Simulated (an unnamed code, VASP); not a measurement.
## GeSe: VASP beside the unnamed code

Aim: how closely do two programs agree when they are given the same cell, functional and k mesh? Of the first pair: The cell is taken from a series of runs on this material, whose earlier steps may have relaxed, scaled, displaced or heated it; both programs get it as it stands.

Method: plane waves, with VASP 6.6.1 beside it; PBE, in the unnamed code.

**1. The starting structure**

It takes space group Pnma (No. 62, orthorhombic). The conventional cell has a = 11.201 Å, b = 3.886 Å, c = 4.515 Å, α = 90.00°, β = 90.00°, γ = 90.00°. Ge has 3 Se at 2.58 to 2.61 Å nearest. Nearest to Se lie 3 Ge at 2.58 to 2.61 Å. Farther neighbours and most contacts between anions are not listed.

**2. The unnamed code: relaxation of cell and atoms, PBE, pair 1**

The unnamed code runs on its default PAW (the set named soft_2) files.

The relaxed volume is the usual yardstick between codes: in a stiff, nearly cubic crystal its relative difference is about their pressure difference at one cell divided by the bulk modulus.

input.yaml reads:

```yaml
crystal:
  lattice:
    - [11.2006119411, 0.0, 0.0]
    - [0.0, 3.886104848, 0.0]
    - [0.0, 0.0, 4.5146863921]
  atoms:
    - { symbol: Ge, position: [0.1270411364, 0.75, 0.8797718261] }
    - { symbol: Ge, position: [0.6270411364, 0.75, 0.6202281739] }
    - { symbol: Ge, position: [0.3729588636, 0.25, 0.3797718261] }
    - { symbol: Ge, position: [0.8729588636, 0.25, 0.1202281739] }
    - { symbol: Se, position: [0.8528251596, 0.75, 0.5016275735] }
    - { symbol: Se, position: [0.3528251596, 0.75, -0.0016275735] }
    - { symbol: Se, position: [0.6471748404, 0.25, 1.0016275735] }
    - { symbol: Se, position: [0.1471748404, 0.25, 0.4983724265] }
kpoints:
  mp_grid: { grid: [4, 6, 6] }
hamiltonian:
  xc: pbe
scf:
  occupations: { method: gaussian, width: 0.02 }
output:
  forces: true
  stress: true
  eigenvalues: true
relax:
  adjacent_minimum: "off"
  f_tol: 0.005
  max_steps: 80
  cell: { stress_tol: 0.05 }
```

The run is started by

```sh
dft run input.yaml --threads 16 --pin off --max-ram 61440MiB --backend cuda --events-out ev --progress --plain --runs-dir out
```

Numbers of over 12 decimals in the logs are rounded to 6 here.

Output:

```text
Engine: dft, aarch64-unknown-linux-gnu
Pseudopotentials: kind: paw
Pseudopotential: Ge, paw, valence charge 14, recommended cutoff 420 eV (normal), Ge.paw
Pseudopotential: Se, paw, valence charge 16, recommended cutoff 420 eV (normal), Se.paw
Functional definition: PBE
  parameter kappa = 0.804
  parameter beta = 0.066725
  exchange = pbe_x(kappa = kappa, mu = beta*pi^2/3)
  correlation = pbe_c(beta = beta)
device memory: the entry about to start is reckoned to put 7.7 GiB on a device that reports 182.5 GiB free
GPU FFT provider: cuFFT
GPU libraries: cuBLAS 13.8.1, cuFFT 12.4.0, cuSOLVER 12.3.2
GPU matrix products: emulated (plane waves: as basis.precision tells), large ones in fixed point in workspaces of 1.00 GiB
Crystal: 8 atoms, lattice volume = 196.510 Å³
Basis set: ecut = 420 eV, 3811 PW (Γ), exchange–correlation on 150×54×64 points (8 copies of the dense FFT grid, shifted against one another)
Bands: 72, of which v1, the nominal top of the filled ones, is band 60 counted from 1 (59 counted from 0)
Symmetry: 8 space group operations
Space group: Pnma (ITA 62), of the structure as read, at distance tolerance 5.8e-5 Å
k-points: 48 of 144
Non-local potential: Ge, projectors of the file, l = 0: 2, l = 1: 2, l = 2: 3, l = 3: 1
Non-local potential: Se, projectors of the file, l = 0: 2, l = 1: 2, l = 2: 3, l = 3: 1
PAW form: soft (Blöchl's): semilocal exchange-correlation on the pseudo side does not see the compensation charge
PAW one-centre angular grid: Ge, 590 points (default); XC on 64 Gauss nodes
PAW one-centre angular grid: Se, 590 points (default); XC on 64 Gauss nodes
Initial density: superposition of atomic densities (neutral atoms: chi_scale 0, normalization atom), corrected by the library's trained network
Initial wavefunctions: pseudopotential atomic-orbital guess
GPU buffer pool allocated for 64800 grid points (all kernels)
GPU transforms: local potential and band sums: pruned to the plane-wave sphere, on 75×25×32
Functional: x = pbe(κ = 0.804, μ = 0.219515), c = pbe(β = 0.066725)
SCF iter   1: F=—  HF=-39058.073739 eV  |F-HF|=—  |Δ(HF+E_count)|=         —  Δρ=1.40e-3  dr2=5.33e-3  ethr=1.77e-3  ⟨swp⟩=6.5  Hψ=12384  notcnv=0
preconditioner: auto → Resta (q_TF=auto, 2.513 Å⁻¹)  ε∞=4.4  [insulator: Δε(μ)=0.859 eV  Ē_g=9.027 eV  σ=0.020 eV  W_gap=1.00  n_scr=56 (ndim 8)  ℏωp=16.8 eV  f_vac=0.005  D(μ)=0.00/eV (n_scr^D=0)  ε∞_Penn≈4.4]
SCF iter   2: F=—  HF=-39058.072345 eV  |F-HF|=—  |Δ(HF+E_count)|=   1.39e-3  Δρ=7.65e-4  dr2=1.36e-3  ethr=4.44e-6  ⟨swp⟩=2.8  Hψ=6030  notcnv=0  defer=188
SCF iter   3: F=—  HF=-39058.072894 eV  |F-HF|=—  |Δ(HF+E_count)|=   5.49e-4  Δρ=2.18e-4  dr2=8.78e-5  ethr=1.14e-6  ⟨swp⟩=2.0  Hψ=5562  notcnv=0  defer=188
SCF iter   4: F=—  HF=-39058.072895 eV  |F-HF|=—  |Δ(HF+E_count)|=   1.66e-6  Δρ=9.40e-5  dr2=2.08e-5  ethr=7.32e-8  ⟨swp⟩=2.0  Hψ=5184  notcnv=0  defer=188
SCF iter   5: F=—  HF=-39058.072913 eV  |F-HF|=—  |Δ(HF+E_count)|=   1.82e-5  Δρ=2.72e-5  dr2=1.95e-6  ethr=1.73e-8  ⟨swp⟩=2.0  Hψ=4224  notcnv=0  defer=188
SCF iter   6: F=—  HF=-39058.072915 eV  |F-HF|=—  |Δ(HF+E_count)|=   1.49e-6  Δρ=9.84e-6  dr2=2.57e-7  ethr=1.63e-9  ⟨swp⟩=2.0  Hψ=6144  notcnv=0  defer=188
SCF iter   7: F=-39058.072915 eV  HF=-39058.072915 eV  |F-HF|=1.46e-8  |Δ(HF+E_count)|=   8.11e-8  Δρ=3.95e-6  dr2=3.45e-8  ethr=8.33e-11  ⟨swp⟩=8.2  Hψ=14583  notcnv=0
SCF 1 converged in 7 iterations: F = -39058.072915 eV  dr2 = 3.45e-8
  greatest PAW one-centre occupation: 1.000 electrons in one spin orbital (limit 2), on the Se atom at site 7 (counted from 0), in its partial waves of l = 2
relax step   1: F+E_penalty+E_count = -39058.07291499 eV  Δ(F+E_penalty+E_count) = +0.000e0 eV  max|allowed force component| = 3.053e-3 eV/Å  Δτ_max = 0.0000 Å  P = +0.013 GPa  Ω = 196.510 Å³  (7 SCF iters, dr2 threshold 1.00e-7 eV, accepted)
device memory: the entry about to start is reckoned to put 7.7 GiB on a device that reports 182.5 GiB free
GPU FFT provider: cuFFT
GPU libraries: cuBLAS 13.8.1, cuFFT 12.4.0, cuSOLVER 12.3.2
GPU matrix products: emulated (plane waves: as basis.precision tells), large ones in fixed point in workspaces of 1.00 GiB
Initial density: handed on by an earlier stage of this run
Initial wavefunctions: pseudopotential atomic-orbital guess (no wavefunctions were taken with the density)
GPU buffer pool allocated for 64800 grid points (all kernels)
GPU transforms: local potential and band sums: pruned to the plane-wave sphere, on 75×25×32
iter 1 solved again at ethr=9.24e-8 eV; its pass at ethr=3.10e-3 eV (dr2=1.11e-4 eV) is discarded
SCF iter   1: F=—  HF=-39058.072768 eV  |F-HF|=—  |Δ(HF+E_count)|=         —  Δρ=4.11e-6  dr2=3.72e-8  ethr=9.24e-8  ⟨swp⟩=3.0  Hψ=19747  notcnv=0
preconditioner: auto → Resta (q_TF=auto, 2.513 Å⁻¹)  ε∞=4.4  [insulator: Δε(μ)=0.861 eV  Ē_g=9.029 eV  σ=0.020 eV  W_gap=1.00  n_scr=56 (ndim 8)  ℏωp=16.8 eV  f_vac=0.006  D(μ)=0.00/eV (n_scr^D=0)  ε∞_Penn≈4.4]
SCF iter   2: F=—  HF=-39058.072915 eV  |F-HF|=—  |Δ(HF+E_count)|=   1.47e-4  Δρ=2.18e-6  dr2=9.17e-9  ethr=3.10e-11  ⟨swp⟩=2.0  Hψ=6370  notcnv=0
SCF iter   3: F=—  HF=-39058.072915 eV  |F-HF|=—  |Δ(HF+E_count)|=   6.26e-9  Δρ=1.38e-6  dr2=4.23e-9  ethr=7.64e-12  ⟨swp⟩=3.0  Hψ=5588  notcnv=0
SCF iter   4: F=—  HF=-39058.072915 eV  |F-HF|=—  |Δ(HF+E_count)|=   5.97e-9  Δρ=3.38e-7  dr2=2.79e-10  ethr=3.52e-12  ⟨swp⟩=2.0  Hψ=4416  notcnv=0
SCF iter   5: F=-39058.072915 eV  HF=-39058.072915 eV  |F-HF|=2.18e-11  |Δ(HF+E_count)|=  5.09e-11  Δρ=1.50e-7  dr2=3.82e-11  ethr=1.00e-12  ⟨swp⟩=4.2  Hψ=13021  notcnv=0
SCF 2 converged in 5 iterations: F = -39058.072915 eV  dr2 = 3.82e-11
  greatest PAW one-centre occupation: 1.000 electrons in one spin orbital (limit 2), on the Se atom at site 5 (counted from 0), in its partial waves of l = 2
relax step   2: F+E_penalty+E_count = -39058.07291502 eV  Δ(F+E_penalty+E_count) = -3.466e-8 eV  max|allowed force component| = 3.063e-3 eV/Å  Δτ_max = 0.0000 Å  P = +0.013 GPa  Ω = 196.510 Å³  stress off target by 2.54e-2 GPa  SCF on the basis re-selected at this cell (its energy is not comparable with the rows above)  (5 SCF iters)
basis re-selected at this cell: Δ(F+E_penalty+E_count) = -3.466e-8 eV, ΔP = +0.000 GPa vs the last step (what re-selecting the basis moved, of the pressure what is left beyond the Pulay correction that the steps carried, after the strain that the cell walked since its last selection, with what the two solves' SCF thresholds leave and, on support functions, any second-order correction that the steps lacked; it is no m [...]
SCF converged after 5 iterations
Free energy (F): -39058.072915 eV
Harris-Foulkes:  -39058.072915 eV  (|F-HF|=2.18e-11)
Internal energy: -39058.072915 eV  (E = F + TS)
E sigma→0 (E₀):  -39058.072915 eV
Fermi energy:    8.108354 eV
--- Per-component energies (eV) ---
  E_band       = -2177.830755
  E_kinetic    = 908.079630
  E_local      = -19408.612508  (includes V_loc(G=0)·N_el)
  E_nonlocal   = -726.066596
  E_hartree    = 9017.641847
  E_xc         = -716.284439
  E_vxc        = -646.359328  (∫ρ·V_xc dr)
  E_paw        = -15705.218425  (= ΣΔE_a)
  E_vpaw       = -340.154225  (= ΣTr[D̂ρ^β])
  E_aug_tail   = -0.001198  (compensation charges beyond the density's cutoff)
  E_ewald      = -12427.611225
  E_smearing   = -0.000000  (= −TS)
  E_closure    = 0.000000  (closes the sum)
  Σ components = -39058.072915   (vs F -39058.072915, Δ=0.00e0)
--- Forces (eV/Å), atoms counted from 1 ---
  atom   1  Ge    -0.00061238     0.00000000    -0.00054104
  atom   2  Ge    -0.00061238    -0.00000000     0.00054104
  atom   3  Ge     0.00061238     0.00000000    -0.00054104
  atom   4  Ge     0.00061238    -0.00000000     0.00054104
  atom   5  Se     0.00306345     0.00000000    -0.00062007
  atom   6  Se     0.00306345    -0.00000000     0.00062007
  atom   7  Se    -0.00306345     0.00000000    -0.00062007
  atom   8  Se    -0.00306345    -0.00000000     0.00062007
  max |Σ_I F_I| component: 1.73e-18 eV/Å
--- Stress (GPa, compression-positive) ---
        0.025389       0.000000       0.000000
        0.000000       0.012945      -0.000000
        0.000000      -0.000000       0.001436
  P = ⅓ Tr σ = 0.0133 GPa (0.133 kbar)
--- Band table (eV; the first three rows and the last of 48) ---
  k-point 0: bands = [... 56 lower, 6.3422, 6.6665, 6.9528, 7.5560, 8.5389, 10.3289, 10.3503, 10.3541, ... 8 higher]
  k-point 1: bands = [... 56 lower, 6.3330, 6.5481, 7.0619, 7.4476, 8.6183, 9.7458, 10.2704, 10.3374, ... 8 higher]
  k-point 2: bands = [... 56 lower, 6.2652, 7.0531, 7.1842, 7.6775, 8.7949, 9.1479, 9.3266, 9.9264, ... 8 higher]
  k-point 47: bands = [... 56 lower, 6.2871, 6.2871, 6.2871, 6.2871, 10.3631, 10.3631, 10.3631, 10.3631, ... 8 higher]
--- Relaxed structure (1 steps of the walk, 1 accepted, 1 SCFs on fresh bases) ---
  F+E_penalty+E_count = -39058.07291502 eV   max|allowed force component| = 3.063e-3 eV/Å   (the final SCF, on the basis selected at the relaxed cell)
  cell:  # Å, volume = 196.5096 Å³
    - [11.2006119411, 0.0, 0.0]
    - [0.0, 3.886104848, 0.0]
    - [0.0, 0.0, 4.5146863921]
  atoms:
    - { symbol: Ge, position: [0.127041, 0.75, 0.879772] }
    - { symbol: Ge, position: [0.6270411364, 0.75, 0.6202281739] }
    - { symbol: Ge, position: [0.3729588636, 0.25, 0.379772] }
    - { symbol: Ge, position: [0.872959, 0.25, 0.1202281739] }
    - { symbol: Se, position: [0.8528251596, 0.75, 0.5016275735] }
    - { symbol: Se, position: [0.3528251596, 0.75, -0.0016275735] }
    - { symbol: Se, position: [0.6471748404, 0.25, 1.0016275735] }
    - { symbol: Se, position: [0.1471748404, 0.25, 0.498372] }
```

Elapsed: 2.6 s, on 1 × NVIDIA GB200 with 16 threads of Arm Neoverse V2, shared host; peak memory 1.1 GiB.

[end of part 1 of 2]

[Lines on the potential files, build, host, timing and source positions are cut from VASP's logs without a mark.]

[Logs are printed without paths, hosts, clocks, repeated set-up lines and the standing remarks that a program may print on its own settings, such as how far it seeks lower states.]

[Hosts, paths, dates, database ids (printed as entryN), source tags and the programs' standing remarks are cut or masked in the printed files.]

[VASP runs that did not converge can be left out without a line of their own.]
